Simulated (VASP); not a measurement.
# GaIr in VASP: further runs, part 2 of 2

VASP 6.6.1. Earlier steps stand in the parts before.

## (5) Single point, r2SCAN (strain -0.030 along x and y, +0.000 along z)

POSCAR reads:

```
GaIr
1.0
    2.9138800000      0.0000000000      0.0000000000
    0.0000000000      2.9138800000      0.0000000000
    0.0000000000      0.0000000000      3.0040000000
Ga Ir
1 1
Direct
    0.0000000000      0.0000000000      0.0000000000
    0.5000000000      0.5000000000      0.5000000000
```

INCAR.step1 reads:

```
SYSTEM = GaIr
  PREC = Accurate
  ENCUT = 520
  ISMEAR = 0
  SIGMA = 0.15
  LREAL = .False.
  LASPH = .True.
  NELM = 100
  NBANDS = 18
  GGA = PE
  ALGO = Normal
  EDIFF = 1E-4
  LWAVE = .True.
  LCHARG = .False.
```

INCAR.step2 reads:

```
SYSTEM = GaIr
  PREC = Accurate
  ENCUT = 520
  EDIFF = 1E-6
  ISMEAR = 0
  SIGMA = 0.15
  LREAL = .False.
  LASPH = .True.
  NELM = 100
  ALGO = Normal
  ISIF = 2
  LWAVE = .False.
  LCHARG = .True.
  METAGGA = R2SCAN
  LMIXTAU = .True.
  LELF = .True.
  LVHAR = .True.
  NBANDS = 18
  ISTART = 1
```

KPOINTS reads:

```
Automatic mesh
0
Gamma
  16 16 16
  0 0 0
```

Potentials or basis: VASP PAW PBE potentials, release 64 (Ga_d, Ir).

Command:

```
cat potpaw_PBE.64/Ga_d/POTCAR potpaw_PBE.64/Ir/POTCAR > POTCAR
cp INCAR.step1 INCAR
mpirun -np 1 vasp_std > vasp.out
cp INCAR.step2 INCAR
mpirun -np 1 vasp_std > vasp.out
```

OUTCAR:

```text
SYSTEM = GaIr
   PREC = Accurate
   ENCUT = 520
   EDIFF = 1E-6
   ISMEAR = 0
   LREAL = .False.
   LASPH = .True.
   NELM = 100
   ISIF = 2
   METAGGA = R2SCAN
   ISTART = 1

 ion  position               nearest neighbor table
   1  0.000  0.000  0.000-   2 2.55   2 2.55   2 2.55   2 2.55   2 2.55   2 2.55   2 2.55   2 2.55

   2  0.500  0.500  0.500-   1 2.55   1 2.55   1 2.55   1 2.55   1 2.55   1 2.55   1 2.55   1 2.55

  LATTYP: Found a simple tetragonal cell.
 ALAT       =     2.9138800000
 C/A-ratio  =     1.0309278351

  Lattice vectors:

 A1 = (   2.9138800000,   0.0000000000,   0.0000000000)
 A2 = (   0.0000000000,   2.9138800000,   0.0000000000)
 A3 = (   0.0000000000,   0.0000000000,   3.0040000000)

Analysis of symmetry for initial positions (statically):
=====================================================================
 Subroutine PRICEL returns:
 Original cell was already a primitive cell.

 Routine SETGRP: Setting up the symmetry group for a
 simple tetragonal supercell.

 Subroutine GETGRP returns: Found 16 space group operations
 (whereof 16 operations were pure point group operations)
 out of a pool of 16 trial point group operations.

The static configuration has the point symmetry D_4h.

Analysis of symmetry for dynamics (positions and initial velocities):
=====================================================================
 Subroutine PRICEL returns:
 Original cell was already a primitive cell.

 Routine SETGRP: Setting up the symmetry group for a
 simple tetragonal supercell.

 Subroutine GETGRP returns: Found 16 space group operations
 (whereof 16 operations were pure point group operations)
 out of a pool of 16 trial point group operations.

The dynamic configuration has the point symmetry D_4h.

 Subroutine INISYM returns: Found 16 space group operations
 (whereof 16 operations are pure point group operations),
 and found     1 'primitive' translations

----------------------------------------------------------------------------------------

                                     Primitive cell

  volume of cell :      25.5061

  direct lattice vectors                    reciprocal lattice vectors
     2.913880000  0.000000000  0.000000000     0.343185032  0.000000000  0.000000000
     0.000000000  2.913880000  0.000000000     0.000000000  0.343185032  0.000000000
     0.000000000  0.000000000  3.004000000     0.000000000  0.000000000  0.332889481

  length of vectors
     2.913880000  2.913880000  3.004000000     0.343185032  0.343185032  0.332889481

  position of ions in fractional coordinates (direct lattice)
     0.000000000  0.000000000  0.000000000
     0.500000000  0.500000000  0.500000000

  ion indices of the primitive-cell ions
   primitive index   ion index
                 1           1
                 2           2

----------------------------------------------------------------------------------------

 KPOINTS: Automatic mesh

Automatic generation of k-mesh.
 Grid dimensions read from file:
 generate k-points for:   16   16   16

 Generating k-lattice:

  Cartesian coordinates                     Fractional coordinates (reciprocal lattice)
     0.021449064  0.000000000  0.000000000     0.062500000  0.000000000  0.000000000
     0.000000000  0.021449064  0.000000000     0.000000000  0.062500000  0.000000000
     0.000000000  0.000000000  0.020805593     0.000000000  0.000000000  0.062500000

  Length of vectors
     0.021449064  0.021449064  0.020805593

  Shift w.r.t. Gamma in fractional coordinates (k-lattice)
     0.000000000  0.000000000  0.000000000

 Subroutine IBZKPT returns following result:
 ===========================================

 Found    405 irreducible k-points:

 Following reciprocal coordinates:
            Coordinates               Weight
  0.000000  0.000000  0.000000      1.000000
  0.062500  0.000000  0.000000      4.000000
  0.125000  0.000000  0.000000      4.000000
  0.187500  0.000000  0.000000      4.000000
  0.250000  0.000000  0.000000      4.000000
  0.312500  0.000000  0.000000      4.000000
[... 16 lines left out ...]
  0.437500  0.125000  0.000000      8.000000
  0.500000  0.125000  0.000000      4.000000
 [... further k-points ...]
   k-points           NKPTS =    405   k-points in BZ     NKDIM =    405   number of bands    NBANDS=     18
   number of dos      NEDOS =    301   number of ions     NIONS =      2
   total plane-waves  NPLWV =  13824
   dimension x,y,z NGX =    24 NGY =   24 NGZ =   24
   dimension x,y,z NGXF=    48 NGYF=   48 NGZF=   48
   ions per type =               1   1
   NGX,Y,Z   is equivalent  to a cutoff of  13.69, 13.69, 13.28 a.u.
   NGXF,Y,Z  is equivalent  to a cutoff of  27.39, 27.39, 26.56 a.u.
 SYSTEM =  GaIr
   PREC   = accura    normal or accurate (medium, high low for compatibility)
   ISTART =      1    job   : 0-new  1-cont  2-samecut
   ICHARG =      0    charge: 1-file 2-atom 10-const
   ISPIN  =      1    spin polarized calculation?
   LNONCOLLINEAR =      F non collinear calculations
   LSORBIT =      F    spin-orbit coupling
   LASPH  =      T    aspherical Exc in radial PAW
   ENCUT  =  520.0 eV  38.22 Ry    6.18 a.u.   5.42  5.42  5.59*2*pi/ulx,y,z
   NELM   =    100;   NELMIN=  2; NELMDL=  0     # of ELM steps
   EDIFF  = 0.1E-05   stopping-criterion for ELM
   LREAL  =      F    real-space projection
   EDIFFG = 0.1E-04   stopping-criterion for IOM
   NSW    =      0    number of steps for IOM
   IBRION =     -1    ionic relax: 0-MD 1-quasi-New 2-CG
   NFREE  =      0    steps in history (QN), initial steepest desc. (CG)
   ISIF   =      2    stress and relaxation
   ISYM   =      2    0-nonsym 1-usesym 2-fastsym
   POTIM  = 0.5000    time-step for ionic-motion
   TEBEG  =    0.0;   TEEND  =   0.0 temperature during run
   PSTRESS=    0.0 pullay stress
   NELECT =      22.0000    total number of electrons
   NUPDOWN=      -1.0000    fix difference up-down
   EMIN   =  10.00;   EMAX   =-10.00  energy-range for DOS
   EFERMI =   0.00;   METHOD = LEGACY
   ISMEAR =     0;   SIGMA  =   0.15  broadening in eV -4-tet -1-fermi 0-gaus
   EFERMI_NEDOS =   21; number of points for ismear=-14 and -15
   IALGO  =     38    algorithm
   IMIX   =      4    mixing-type and parameters
     AMIX     =   0.40;   BMIX     =  1.00
     AMIX_MAG =   1.60;   BMIX_MAG =  1.00
  volume/ion in A,a.u.               =      12.75        86.06
  Fermi-wavevector in a.u.,A,eV,Ry     =   1.558361  2.944875 33.041584  2.428488
  Thomas-Fermi vector in A             =   2.661876
   LORBIT       =      0    0 simple, 1 ext, 2 COOP (PROOUT), +10 PAW based schemes
   METAGGA = R2SCAN    functional components
   LHFCALC =     F    Hartree Fock is set to
   AEXX    =    0.0000 exact exchange contribution
   IVDW    =     0    specifies the selected vdW correction
   LEPSILON=     F    determine dielectric tensor
   LRPA    =     F    only Hartree local field effects (RPA)
 non-spin polarized calculation
 Gauss-broadening in eV      SIGMA  =   0.15
  energy-cutoff  :      520.00
  volume of cell :       25.51
 maximum number of plane-waves:       711
 NGX is ok and might be reduce to    24
   NGX = 11   NGY = 11   NGZ = 11

 number of electron      22.0000000 magnetization

 Free energy of the ion-electron system (eV)
  ---------------------------------------------------
  ext. energy  EPLUGINS =         0.00000000
  ---------------------------------------------------
  free energy    TOTEN  =       -64.53805480 eV

  energy without entropy =      -64.53019328  energy(sigma->0) =      -64.53412404

 E-fermi :  11.0641     XC(G=0): -15.3795

 val. band max:       11.0638273063   @ k =   0.3750   0.3750   0.4375
 cond. band min:      11.0647485095   @ k =   0.1250   0.0625   0.4375
 fundamental gap:      0.0009212033
 Fermi energy:        11.0640544614

 k-point     1 :       0.0000    0.0000    0.0000
  band No.  band energies     occupation
      1      -5.4665      2.00000
      2      -5.4406      2.00000
      3      -5.1232      2.00000
      4      -5.1232      2.00000
      5      -5.1041      2.00000
      6      -3.3037      2.00000
[... 10 lines left out ...]
     17      24.6694      0.00000
     18      29.7743      0.00000
[... 463 lines left out ...]
 k-point    24 :       0.5000    0.1250    0.0000
  band No.  band energies     occupation
      1      -5.3180      2.00000
      2      -5.2253      2.00000
      3      -5.2038      2.00000
      4      -5.1208      2.00000
      5      -5.1084      2.00000
      6       1.7883      2.00000
[... 10 lines left out ...]
     17      23.5911      0.00000
     18      26.4457      0.00000

 [... further k-points ...]

------------------------ aborting loop because EDIFF is reached ----------------------------------------

  FORCE on cell =-STRESS in cart. coord.  units (eV):
  Direction    XX          YY          ZZ          XY          YZ          ZX
  --------------------------------------------------------------------------------------
  -------------------------------------------------------------------------------------
  Total        4.2130283      4.2130283      4.1238133      0.0000000      0.0000000      0.0000000
  in kB      264.6437886    264.6437886    259.0396985      0.0000000      0.0000000      0.0000000
  external PRESSURE =     262.7757586 kB  Pullay stress =       0.0000000 kB

 VOLUME and BASIS-vectors are now :
 -----------------------------------------------------------------------------
  energy-cutoff  :      520.00
  volume of cell :       25.51
      direct lattice vectors                 reciprocal lattice vectors
     2.913880000  0.000000000  0.000000000     0.343185032  0.000000000  0.000000000
     0.000000000  2.913880000  0.000000000     0.000000000  0.343185032  0.000000000
     0.000000000  0.000000000  3.004000000     0.000000000  0.000000000  0.332889481

 POSITION                                       TOTAL-FORCE (eV/Angst)
 -----------------------------------------------------------------------------------
      0.00000      0.00000      0.00000         0.000000      0.000000      0.000000
      1.45694      1.45694      1.50200         0.000000      0.000000      0.000000
 -----------------------------------------------------------------------------------
    total drift:                                0.000000      0.000000     -0.000000

  FREE ENERGIE OF THE ION-ELECTRON SYSTEM (eV)
  ---------------------------------------------------
  free  energy   TOTEN  =       -64.5380547995 eV

  energy  without entropy=      -64.5301932773  energy(sigma->0) =      -64.53412404
```

Run time: 11 min. Hardware: 1 thread of Oxide Virtual Turin-like, shared host; peak memory 0.28 GiB.

What came out:

| Property | Result |
| --- | --- |
| Free energy | -64.5381 eV |
| Pressure | 26.3 GPa |
| Band gap on the k mesh | zero (bands 11 and 12 overlap by 0.98 eV) |

Stress tensor (GPa, compression positive):
```
26.46  0.00  0.00
 0.00 26.46  0.00
 0.00  0.00 25.90
```

Caveat: the cell differs from its parent crystal (strain -0.030 along x and y, +0.000 along z); the cell stands under pressure; the PAW data sets were made with another functional, which shifts forces and pressure a little; spin-orbit coupling is left out, which moves the levels of the heavy elements.

## (6) The runs side by side

| cell | gap on the mesh (eV) | pressure (GPa) |
| --- | --- | --- |
| a = 3.049 Å, 2 atoms | none | -4.4 |
| a = 3.094 Å, 2 atoms | none | -13.1 |
| a = 2.914, b = 2.914, c = 2.959 Å, 2 atoms | none | 31.9 |
| a = 2.914, b = 2.914, c = 3.004 Å, 2 atoms | none | 26.3 |

Alike in all rows: task single point; level r2SCAN; potentials or basis VASP PAW PBE potentials, release 64 (Ga_d, Ir); no spin polarisation; k mesh 16 × 16 × 16; cutoff (eV) 520; smearing gaussian 0.15 eV.

Caveats: the PAW data sets were made with another functional, which shifts forces and pressure a little; spin-orbit coupling is left out, which moves the levels of the heavy elements; the cell stands under tension (at least some runs); the cell stands under pressure (at least some runs).

Absolute energies hang on the potentials; compare differences alone.

The gap in the log of VASP goes by the Fermi energy; the results here count the filled bands.